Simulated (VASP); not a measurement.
# BiAs: structure and properties in VASP, part 2 of 2

What structure does BiAs take at this level, and what are its properties? The cell is invented: it takes the structure of COD entry 9008845, GaAs (space group 216 there), with some of its atoms replaced by other elements, volume scaled by an estimate. It may not be a known or stable phase. Left out of this account: 1 further run (relaxation: it shows nothing beyond the runs told).

VASP 6.6.1; rSCAN with D3(BJ); plane waves and PAW (Bi_d, As); invented cell.

Still holding for the runs below: The k-mesh is coarse for a metal.

So far. Step 5 (Bands along the symmetry lines (rSCAN + D3(BJ))): There is no gap at this level. Step 6 (Total and projected DOS (rSCAN + D3(BJ))): The finer mesh and the other smearing move the Fermi level by -0.12 eV from the 6×6×6 run, one measure of the sampling error in the zero of the bands above. Of the states within 0.3 eV of the Fermi level, the largest shares in the PAW spheres are As p 19 % and Bi p 17 %. The relaxed cell has a = 6.625 Å (conventional setting).

## 7. Vibrations at Γ (rSCAN + D3(BJ))

Zone-centre modes test whether the atoms sit at a minimum within this cell. IBRION = 6 takes the force constants from differences of forces between displaced cells, so the forces must be tight.

Contents of INCAR:

```
SYSTEM = BiAs
PREC = Accurate
ENCUT = 400
EDIFF = 1E-08
NELM = 100
ISMEAR = -1
SIGMA = 0.05
LREAL = .FALSE.
ALGO = Normal
METAGGA = RSCAN
IVDW = 12
VDW_S6 = 1
VDW_S8 = 1.08859014
VDW_A1 = 0.47023427
VDW_A2 = 5.73408312
LASPH = .TRUE.
LORBIT = 11
LWAVE = .FALSE.
LCHARG = .FALSE.
IBRION = 6
NFREE = 2
POTIM = 0.015
ISIF = 2
NSW = 1
```

Contents of POSCAR:

```
BiAs
1.0
    0.0000000000      3.3123518090      3.3123518090
    3.3123518090      0.0000000000      3.3123518090
    3.3123518090      3.3123518090      0.0000000000
Bi As
1 1
Direct
    0.0000000000      0.0000000000      0.0000000000
    0.2500000000      0.2500000000      0.2500000000
```

Contents of KPOINTS:

```
Automatic mesh
0
Gamma
6 6 6
0 0 0
```

The projector-augmented-wave data sets are Bi_d and As (PBE family, release 64).

The run is started by

```sh
> mpirun -np 1 vasp_std
```

Wall time 13 min (1 MPI rank of AMD EPYC 7R43, shared host); peak memory 0.18 GiB.

The last energy, forces, stress and levels in OUTCAR belong to the last displaced cell, not to the cell of POSCAR.

Numbers from this step:

| Item | Value |
| --- | --- |
| irreducible k-points | 16 |
| pressure of the cell | -0.02256 GPa |
| largest force of the cell | 0 eV/Å |

The modes at Γ (shares of kinetic energy by element, %):

| mode | frequency (cm⁻¹) | symmetry | Bi % | As % |
| --- | --- | --- | --- | --- |
| 1 | -0.1 | acoustic | 74 | 26 |
| 2 | -0.1 | acoustic | 74 | 26 |
| 3 | -0.1 | acoustic | 74 | 26 |
| 4 | 166.3 | T2 | 26 | 74 |
| 5 | 166.3 | T2 | 26 | 74 |
| 6 | 166.3 | T2 | 26 | 74 |

Displacements in mode 6 (166.3 cm⁻¹), the largest set to 1:
```
Bi1  0.00  0.36  0.00
As2  0.00 -1.00  0.00
```

The three acoustic modes lie within 0.1 cm⁻¹ of zero, and all others are real. By the characters of their eigenvectors the optical modes sort into (cm⁻¹) Raman active: T2 166; infrared active: T2 166.

## 8. Independent-particle dielectric function (rSCAN + D3(BJ))

LOPTICS sums transitions from filled to empty bands. The mesh is finer than in the run before. NBANDS is raised for it.

INCAR, as its differences from that of step 7:

```diff
@@ -3,3 +3,3 @@
 ENCUT = 400
-EDIFF = 1E-08
+EDIFF = 1E-06
 NELM = 100
@@ -19,6 +19,5 @@
 LCHARG = .FALSE.
-IBRION = 6
-NFREE = 2
-POTIM = 0.015
-ISIF = 2
-NSW = 1
+LOPTICS = .TRUE.
+NEDOS = 1500
+CSHIFT = 0.1
+NBANDS = 26
```

POSCAR is that of step 7.

Contents of KPOINTS:

```
Automatic mesh
0
Gamma
9 9 9
0 0 0
```

The run is started by

```sh
> mpirun -np 1 vasp_std
```

Elapsed: 5.1 min, on 1 MPI rank; peak memory 0.2 GiB.

These are independent-particle spectra without excitons or local fields, and fine structure depends on the mesh and on CSHIFT. The intraband (Drude) part is not in this spectrum.

This step gave:

```
SCF cycles              : 14
bands                   : 26
irreducible k-points    : 35
free energy (TOTEN)     : -126.9970 eV
energy at zero smearing : -126.9935 eV
Fermi energy            : 3.627 eV
pressure                : -0.07067 GPa
```

The imaginary dielectric function, xx has structure finer than the step of the table below, so its rows give means over 0.5 eV, whole bins alone (the curve runs from 0 to 25.0 eV). Peaks (eV: height): 0.34: 58.0, 4.00: 20.1.

Table of imaginary dielectric function, xx by photon energy; means over each step:

photon energy (eV), imaginary dielectric function, xx and a bar:
```
      0.5       39.1 ##############################
      1.0        9.3 #######
      1.5        6.8 #####
      2.0        8.2 ######
      2.5        7.3 ######
      3.0       14.0 ###########
      3.5       18.4 ##############
      4.0       18.1 ##############
      4.5        9.7 #######
      5.0        6.6 #####
      5.5        4.1 ###
      6.0        4.0 ###
      6.5        3.5 ###
      7.0        3.0 ##
      7.5        2.5 ##
      8.0        2.4 ##
      8.5        1.6 #
      9.0        1.4 #
      9.5        1.2 #
     10.0        1.1 #
     10.5        1.0 #
     11.0        0.8 #
     11.5        0.7 #
     12.0        0.8 #
     12.5        0.7 #
     13.0        0.7 #
     13.5        0.5 
     14.0        0.6 
     14.5        0.6 
     15.0        0.6 
     15.5        0.5 
     16.0        0.4 
     16.5        0.3 
     17.0        0.2 
     17.5        0.2 
     18.0        0.1 
     18.5        0.1 
     19.0        0.1 
     19.5        0.1 
     20.0        0.1 
     20.5        0.1 
     21.0        0.1 
     21.5        0.0 
     22.0        0.0 
     22.5        0.0 
     23.0        0.0 
     23.5        0.0 
     24.0        0.1 
     24.5        0.1
```

Table of real dielectric function, xx by photon energy:

| photon energy (eV) | real dielectric function, xx |
| --- | --- |
| 0.0 | 69.0 |
| 0.5 | 5.11 |
| 1.0 | 5.05 |
| 1.5 | 7.24 |
| 2.0 | 12.1 |
| 2.5 | 13.2 |
| 3.0 | 14.2 |
| 3.5 | 4.69 |
| 4.0 | -3.23 |
| 4.5 | -4.98 |
| 5.0 | -5.49 |
| 5.5 | -3.55 |
| 6.0 | -2.44 |
| 6.5 | -2.22 |
| 7.0 | -1.86 |
| 7.5 | -1.99 |
| 8.0 | -1.74 |
| 8.5 | -1.58 |
| 9.0 | -1.30 |
| 9.5 | -1.05 |
| 10.0 | -0.796 |
| 10.5 | -0.870 |
| 11.0 | -0.397 |
| 11.5 | -0.418 |
| 12.0 | -0.267 |
| 12.5 | -0.225 |
| 13.0 | -0.228 |
| 13.5 | -0.0802 |
| 14.0 | -0.0532 |
| 14.5 | 0.0363 |
| 15.0 | -0.0284 |
| 15.5 | -0.0524 |
| 16.0 | -0.0113 |
| 16.5 | 0.0202 |
| 17.0 | 0.117 |
| 17.5 | 0.140 |
| 18.0 | 0.253 |
| 18.5 | 0.290 |
| 19.0 | 0.347 |
| 19.5 | 0.402 |
| 20.0 | 0.430 |
| 20.5 | 0.469 |
| 21.0 | 0.494 |
| 21.5 | 0.532 |
| 22.0 | 0.577 |
| 22.5 | 0.620 |
| 23.0 | 0.667 |
| 23.5 | 0.724 |
| 24.0 | 0.760 |
| 24.5 | 0.784 |

## 9. What came out

* relaxed volume: 36.34 Å³/atom
* relaxed conventional cell a, b, c: 6.625, 6.625, 6.625 Å
* space group after relaxing, within 0.02 Å: F-43m (No. 216)
* band gap: none, a metal
* DOS at the Fermi level: 0.802 states/eV/cell
* highest zone-centre mode: 166 cm⁻¹

With rSCAN + D3(BJ), BiAs relaxes to 36.34 Å³/atom in space group F-43m (held by the symmetry of the run) and comes out as a metal. Bands along the symmetry lines (rSCAN + D3(BJ)): Of the bands kept, 2 cross the Fermi level on this path. Vibrations at Γ (rSCAN + D3(BJ)): The highest mode in this list at Γ, 166.3 cm⁻¹, is mostly motion of As (74 % of the kinetic energy). Spin-orbit coupling is left out, and with elements this heavy it would split and shift bands near the Fermi level. The k-sampling is coarse for a metal, so the Fermi level, pressures and the shape of the cell carry errors. Modes at Γ alone can't show that the crystal is stable at other wave vectors. No search among competing phases was made. All values are for a static lattice at zero temperature.

[Lines on the potential files, build, host, timing and source positions are cut from VASP's logs without a mark.]

[Logs are printed without paths, hosts, clocks, repeated set-up lines and the standing remarks that a program may print on its own settings, such as how far it seeks lower states.]

[Hosts, paths, dates, database ids (printed as entryN), source tags and the programs' standing remarks are cut or masked in the printed files.]

[A measured line is paired with the nearest computed mode of its activity, which favours agreement.]

[In band tables of VASP the shares of atoms and orbitals are scaled to a sum of 1 inside the atoms' spheres.]
